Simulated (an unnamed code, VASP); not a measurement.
**Zr3N4 (Pnma): VASP beside the unnamed code**

Wanted: the spread between two codes on one cell, functional and k mesh. Of the first pair: The structure shown is the start of the unnamed-code relaxation below; VASP solves that cell, so the two are compared at the walk's first step.

Main program and level: unnamed code; plane waves, with VASP 6.6.1 beside it; PBE.

### Step 1. Set-up

The structure is orthorhombic, space group Pnma (No. 62). Conventional cell: a = 9.802 Å, b = 3.284 Å, c = 10.824 Å, α = 90.00°, β = 90.00°, γ = 90.00°. Nearest to Zr lie 6 N at 2.08 to 2.37 Å. Nearest to Zr lie 6 N at 2.10 to 2.46 Å. Zr has 6 N at 2.10 to 2.37 Å nearest. N has 4 Zr at 2.08 to 2.18 Å nearest. N has 4 Zr at 2.10 to 2.37 Å nearest. Nearest to N lie 5 Zr at 2.32 to 2.37 Å. Farther neighbours and most contacts between anions are not listed.

Coordinates:

```xyz
28
Lattice="9.8018 0.0000 0.0000 0.0000 3.2836 0.0000 0.0000 0.0000 10.8241" Properties=species:S:1:pos:R:3 pbc="T T T"
Zr    7.1641    0.8209    7.0067
Zr    2.6378    2.4627    3.8174
Zr    2.2632    0.8209    9.2295
Zr    7.5387    2.4627    1.5947
Zr    5.9468    0.8209    9.8107
Zr    3.8550    2.4627    1.0135
Zr    1.0459    0.8209    6.4255
Zr    8.7559    2.4627    4.3986
Zr    5.5774    0.8209    4.0623
Zr    4.2244    2.4627    6.7618
Zr    0.6765    0.8209    1.3497
Zr    9.1253    2.4627    9.4744
N     3.8910    0.8209   10.5231
N     5.9108    2.4627    0.3011
N     8.7919    0.8209    5.7131
N     1.0099    2.4627    5.1110
N     0.0535    0.8209    8.3818
N     9.7483    2.4627    2.4423
N     4.9544    0.8209    7.8544
N     4.8474    2.4627    2.9697
N     8.4009    0.8209    0.2011
N     1.4009    2.4627   10.6230
N     3.5000    0.8209    5.2110
N     6.3018    2.4627    5.6132
N     7.2253    2.4627    8.4994
N     2.5765    0.8209    2.3247
N     2.3244    2.4627    7.7368
N     7.4774    0.8209    3.0874
```

### Step 2. The unnamed code: relaxation, PBE

The unnamed code runs on its default PAW (the set named soft_2) files.

The two programs are compared at the cell with which this relaxation starts, whose forces are those of its first step.

input.yaml reads:

```yaml
crystal:
  lattice:
    - [9.8018119, 0.0, 0.0]
    - [0.0, 3.2836218, 0.0]
    - [0.0, 0.0, 10.824134]
  atoms:
    - { symbol: Zr, position: [0.73089116, 0.25, 0.64732594] }
    - { symbol: Zr, position: [0.26910884, 0.75, 0.35267406] }
    - { symbol: Zr, position: [0.23089116, 0.25, 0.85267406] }
    - { symbol: Zr, position: [0.76910884, 0.75, 0.14732594] }
    - { symbol: Zr, position: [0.6067056, 0.25, 0.90637059] }
    - { symbol: Zr, position: [0.3932944, 0.75, 0.09362941] }
    - { symbol: Zr, position: [0.1067056, 0.25, 0.59362941] }
    - { symbol: Zr, position: [0.8932944, 0.75, 0.40637059] }
    - { symbol: Zr, position: [0.56901764, 0.25, 0.37530238] }
    - { symbol: Zr, position: [0.43098236, 0.75, 0.62469762] }
    - { symbol: Zr, position: [0.06901764, 0.25, 0.12469762] }
    - { symbol: Zr, position: [0.93098236, 0.75, 0.87530238] }
    - { symbol: "N", position: [0.39696789, 0.25, 0.97218418] }
    - { symbol: "N", position: [0.60303211, 0.75, 0.02781582] }
    - { symbol: "N", position: [0.89696789, 0.25, 0.52781582] }
    - { symbol: "N", position: [0.10303211, 0.75, 0.47218418] }
    - { symbol: "N", position: [0.00545562, 0.25, 0.77436158] }
    - { symbol: "N", position: [0.99454438, 0.75, 0.22563842] }
    - { symbol: "N", position: [0.50545562, 0.25, 0.72563842] }
    - { symbol: "N", position: [0.49454438, 0.75, 0.27436158] }
    - { symbol: "N", position: [0.85707694, 0.25, 0.01857753] }
    - { symbol: "N", position: [0.14292306, 0.75, 0.98142247] }
    - { symbol: "N", position: [0.35707694, 0.25, 0.48142247] }
    - { symbol: "N", position: [0.64292306, 0.75, 0.51857753] }
    - { symbol: "N", position: [0.73713614, 0.75, 0.78523085] }
    - { symbol: "N", position: [0.26286386, 0.25, 0.21476915] }
    - { symbol: "N", position: [0.23713614, 0.75, 0.71476915] }
    - { symbol: "N", position: [0.76286386, 0.25, 0.28523085] }
basis:
  ecutwfc: 420
  xc_grid: 2
hamiltonian:
  xc: pbe
kpoints:
  mp_grid: { grid: [3, 8, 3] }
scf:
  occupations: { method: fermi_dirac, width: 0.01 }
  max_iter: 150
output:
  forces: true
  stress: true
relax:
  f_tol: 0.01
  max_steps: 60
  cell: {}
checkpoint:
  write: "../pbe.run"
  compress: false
  write_wavefunctions: false
  write_every: 100000
```

Started as:

```sh
$ dft run input.yaml --threads 4 --pin off --max-ram 5652MiB --backend cpu --events-out ev --progress --plain --runs-dir out
```

Numbers of over 12 decimals in the logs are rounded to 6 here.

What it wrote:

```text
Engine: dft, aarch64-unknown-linux-gnu
Pseudopotentials: kind: paw
Pseudopotential: Zr, paw, valence charge 12, recommended cutoff 420 eV (normal), Zr.paw
Pseudopotential: N, paw, valence charge 5, recommended cutoff 420 eV (normal), N.paw
Functional definition: PBE
  parameter kappa = 0.804
  parameter beta = 0.066725
  exchange = pbe_x(kappa = kappa, mu = beta*pi^2/3)
  correlation = pbe_c(beta = beta)
Crystal: 28 atoms, lattice volume = 348.380 Å³
Basis set: ecut = 420 eV, 6843 PW (Γ), exchange–correlation on 144×48×150 points (8 copies of the dense FFT grid, shifted against one another)
Bands: 140, of which v1, the nominal top of the filled ones, is band 112 counted from 1 (111 counted from 0)
Symmetry: 8 space group operations
Space group: Pnma (ITA 62), of the structure as read, at distance tolerance 7.0e-5 Å
k-points: 20 of 72
Non-local potential: Zr, projectors of the file, l = 0: 3, l = 1: 2, l = 2: 2, l = 3: 2
Non-local potential: N, projectors of the file, l = 0: 2, l = 1: 2, l = 2: 1
PAW form: soft (Blöchl's): semilocal exchange-correlation on the pseudo side does not see the compensation charge
PAW one-centre angular grid: Zr, 590 points (default); XC on 64 Gauss nodes
PAW one-centre angular grid: N, 110 points (default); XC on 64 Gauss nodes
Initial density: superposition of atomic densities (neutral atoms: chi_scale 0, normalization atom), corrected by the library's trained network
Initial wavefunctions: pseudopotential atomic-orbital guess
Functional: x = pbe(κ = 0.804, μ = 0.219515), c = pbe(β = 0.066725)
SCF iter   1: F=—  HF=-56393.243472 eV  |F-HF|=—  |Δ(HF+E_count)|=         —  Δρ=5.99e-3  dr2=3.23e-1  ethr=1.77e-3  ⟨swp⟩=5.1  Hψ=10176  notcnv=0  defer=230
preconditioner: auto → Resta (q_TF=auto, 2.535 Å⁻¹)  ε∞=4.0  [insulator: Δε(μ)=1.113 eV  Ē_g=16.374 eV  σ=0.010 eV  W_gap=1.00  n_scr=92 (ndim 8)  ℏωp=28.1 eV  f_vac=0.001  D(μ)=0.00/eV (n_scr^D=0)  ε∞_Penn≈4.0]
SCF iter   2: F=—  HF=-56393.195977 eV  |F-HF|=—  |Δ(HF+E_count)|=   4.75e-2  Δρ=2.35e-3  dr2=4.22e-2  ethr=1.44e-4  ⟨swp⟩=2.0  Hψ=3467  notcnv=0  defer=455
SCF iter   3: F=—  HF=-56393.190474 eV  |F-HF|=—  |Δ(HF+E_count)|=   5.50e-3  Δρ=7.16e-4  dr2=1.67e-3  ethr=1.88e-5  ⟨swp⟩=2.0  Hψ=3369  notcnv=0  defer=455
SCF iter   4: F=—  HF=-56393.190473 eV  |F-HF|=—  |Δ(HF+E_count)|=   1.82e-6  Δρ=1.88e-4  dr2=9.11e-5  ethr=7.47e-7  ⟨swp⟩=2.0  Hψ=3305  notcnv=0  defer=455
SCF iter   5: F=—  HF=-56393.190557 eV  |F-HF|=—  |Δ(HF+E_count)|=   8.48e-5  Δρ=3.91e-5  dr2=4.18e-6  ethr=4.07e-8  ⟨swp⟩=2.0  Hψ=3902  notcnv=0  defer=455
SCF iter   6: F=—  HF=-56393.190559 eV  |F-HF|=—  |Δ(HF+E_count)|=   1.35e-6  Δρ=1.23e-5  dr2=4.89e-7  ethr=1.87e-9  ⟨swp⟩=2.0  Hψ=4570  notcnv=0  defer=455
SCF iter   7: F=-56393.190559 eV  HF=-56393.190559 eV  |F-HF|=4.29e-9  |Δ(HF+E_count)|=   7.69e-8  Δρ=2.72e-6  dr2=2.45e-8  ethr=4.46e-11  ⟨swp⟩=4.0  Hψ=8584  notcnv=0
SCF 1 converged in 7 iterations: F = -56393.190559 eV  dr2 = 2.45e-8
  greatest PAW one-centre occupation: 0.995 electrons in one spin orbital (limit 2), on the Zr atom at site 5 (counted from 0), in its partial waves of l = 0
relax step   1: F+E_penalty+E_count = -56393.19055873 eV  Δ(F+E_penalty+E_count) = +0.000e0 eV  max|allowed force component| = 8.085e-2 eV/Å  Δτ_max = 0.0000 Å  P = +1.391 GPa  Ω = 348.380 Å³  (7 SCF iters, dr2 threshold 1.00e-7 eV, accepted)
[...]
relax step   7: F+E_penalty+E_count = -56393.20212719 eV  Δ(F+E_penalty+E_count) = +8.001e-5 eV  max|allowed force component| = 8.365e-4 eV/Å  Δτ_max = 0.0004 Å  P = +0.000 GPa  Ω = 350.668 Å³  energy of the carried Pulay correction = -1.097e-4 eV  (6 SCF iters, dr2 threshold 1.12e-8 eV, accepted)
[...]
relax step   8: F+E_penalty+E_count = -56393.20227545 eV  Δ(F+E_penalty+E_count) = -1.483e-4 eV  max|allowed force component| = 8.288e-4 eV/Å  Δτ_max = 0.0000 Å  P = +0.000 GPa  Ω = 350.668 Å³  stress off target by 1.29e-3 GPa  SCF on the basis re-selected at this cell (its energy is not comparable with the rows above)  (7 SCF iters)
basis re-selected at this cell: Δ(F+E_penalty+E_count) = -1.483e-4 eV, ΔP = +0.000 GPa vs the last step (what re-selecting the basis moved, of the pressure what is left beyond the Pulay correction that the steps carried, after the strain that the cell walked since its last selection, with what the two solves' SCF thresholds leave and, on support functions, any second-order correction that the steps lacked; it is no m [...]
SCF converged after 7 iterations
Free energy (F): -56393.202275 eV
Harris-Foulkes:  -56393.202275 eV  (|F-HF|=1.46e-11)
Internal energy: -56393.202275 eV  (E = F + TS)
E sigma→0 (E₀):  -56393.202275 eV
Fermi energy:    14.045676 eV
--- Per-component energies (eV) ---
  E_band       = -716.786873
  E_kinetic    = 6106.721840
  E_local      = -9558.289163  (includes V_loc(G=0)·N_el)
  E_nonlocal   = 1650.135713
  E_hartree    = 2938.222363
  E_xc         = -2924.317562
  E_vxc        = -3543.128973  (∫ρ·V_xc dr)
  E_paw        = -37468.067938  (= ΣΔE_a)
  E_vpaw       = -1248.672827  (= ΣTr[D̂ρ^β])
  E_aug_tail   = 0.001813  (compensation charges beyond the density's cutoff)
  E_ewald      = -17137.609341
  E_smearing   = -0.000000  (= −TS)
  E_closure    = -0.000000  (closes the sum)
  Σ components = -56393.202275   (vs F -56393.202275, Δ=0.00e0)
--- Forces (eV/Å), atoms counted from 1 ---
  atom   1  Zr    -0.00041329    -0.00000000     0.00039714
  atom   2  Zr     0.00041329     0.00000000    -0.00039714
  atom   3  Zr    -0.00041329    -0.00000000    -0.00039714
  atom   4  Zr     0.00041329     0.00000000     0.00039714
  atom   5  Zr     0.00043517    -0.00000000    -0.00049863
  atom   6  Zr    -0.00043517    -0.00000000     0.00049863
  atom   7  Zr     0.00043517     0.00000000     0.00049863
  atom   8  Zr    -0.00043517    -0.00000000    -0.00049863
  atom   9  Zr     0.00053244     0.00000000     0.00021272
  atom  10  Zr    -0.00053244     0.00000000    -0.00021272
  atom  11  Zr     0.00053244     0.00000000    -0.00021272
  atom  12  Zr    -0.00053244     0.00000000     0.00021272
  atom  13  N      0.00066879     0.00000000     0.00066741
  atom  14  N     -0.00066879    -0.00000000    -0.00066741
  atom  15  N      0.00066879     0.00000000    -0.00066741
  atom  16  N     -0.00066879    -0.00000000     0.00066741
  atom  17  N      0.00048869     0.00000000    -0.00082876
  atom  18  N     -0.00048869     0.00000000     0.00082876
  atom  19  N      0.00048869     0.00000000     0.00082876
  atom  20  N     -0.00048869     0.00000000    -0.00082876
  atom  21  N     -0.00038358    -0.00000000     0.00050118
  atom  22  N      0.00038358    -0.00000000    -0.00050118
  atom  23  N     -0.00038358     0.00000000    -0.00050118
  atom  24  N      0.00038358     0.00000000     0.00050118
  atom  25  N     -0.00041163     0.00000000    -0.00017218
  atom  26  N      0.00041163     0.00000000     0.00017218
  atom  27  N     -0.00041163     0.00000000     0.00017218
  atom  28  N      0.00041163     0.00000000    -0.00017218
  max |Σ_I F_I| component: 5.42e-19 eV/Å
--- Stress (GPa, compression-positive) ---
        0.001292       0.000000      -0.000000
        0.000000       0.000543       0.000000
       -0.000000       0.000000      -0.000747
  P = ⅓ Tr σ = 0.0004 GPa (0.004 kbar)
--- Relaxed structure (6 steps of the walk, 6 accepted, 2 SCFs on fresh bases) ---
  F+E_penalty+E_count = -56393.20227545 eV   max|allowed force component| = 8.288e-4 eV/Å   (the final SCF, on the basis selected at the relaxed cell)
  cell:  # Å, volume = 350.6680 Å³
    - [9.837250, 0.0, 0.0]
    - [0.0, 3.287944, 0.0]
    - [0.0, 0.0, 10.841715]
  atoms:
    - { symbol: Zr, position: [0.730090, 0.25, 0.646880] }
    - { symbol: Zr, position: [0.269910, 0.75, 0.353120] }
    - { symbol: Zr, position: [0.230090, 0.25, 0.853120] }
    - { symbol: Zr, position: [0.769910, 0.75, 0.146880] }
    - { symbol: Zr, position: [0.607108, 0.25, 0.906672] }
    - { symbol: Zr, position: [0.392892, 0.75, 0.093328] }
    - { symbol: Zr, position: [0.107108, 0.25, 0.593328] }
    - { symbol: Zr, position: [0.892892, 0.75, 0.406672] }
    - { symbol: Zr, position: [0.569355, 0.25, 0.375151] }
    - { symbol: Zr, position: [0.430645, 0.75, 0.624849] }
    - { symbol: Zr, position: [0.069355, 0.25, 0.124849] }
    - { symbol: Zr, position: [0.930645, 0.75, 0.875151] }
    - { symbol: N, position: [0.397107, 0.25, 0.971904] }
    - { symbol: N, position: [0.602893, 0.75, 0.028096] }
    - { symbol: N, position: [0.897107, 0.25, 0.528096] }
    - { symbol: N, position: [0.102893, 0.75, 0.471904] }
    - { symbol: N, position: [0.00628799, 0.25, 0.774605] }
    - { symbol: N, position: [0.993712, 0.75, 0.225395] }
    - { symbol: N, position: [0.506288, 0.25, 0.725395] }
    - { symbol: N, position: [0.493712, 0.75, 0.274605] }
    - { symbol: N, position: [0.856718, 0.25, 0.017957] }
    - { symbol: N, position: [0.143282, 0.75, 0.982043] }
    - { symbol: N, position: [0.356718, 0.25, 0.482043] }
    - { symbol: N, position: [0.643282, 0.75, 0.517957] }
    - { symbol: N, position: [0.737407, 0.75, 0.784906] }
    - { symbol: N, position: [0.262593, 0.25, 0.215094] }
    - { symbol: N, position: [0.237407, 0.75, 0.715094] }
    - { symbol: N, position: [0.762593, 0.25, 0.284906] }
```

It took 1.9 min on 4 threads of Arm Neoverse V2, shared host.

In the SCF lines HF is the Harris–Foulkes energy and dr2 the Hartree energy of the density residual, in eV; the loop may stop once dr2 is under the threshold and the program's other checks hold. Hψ counts applications of the Hamiltonian.

[end of part 1 of 3]

[Lines on the potential files, build, host, timing and source positions are cut from VASP's logs without a mark.]

[Logs are printed without paths, hosts, clocks, repeated set-up lines and the standing remarks that a program may print on its own settings, such as how far it seeks lower states.]

[Hosts, paths, dates, database ids (printed as entryN), source tags and the programs' standing remarks are cut or masked in the printed files.]

[VASP runs that did not converge can be left out without a line of their own.]
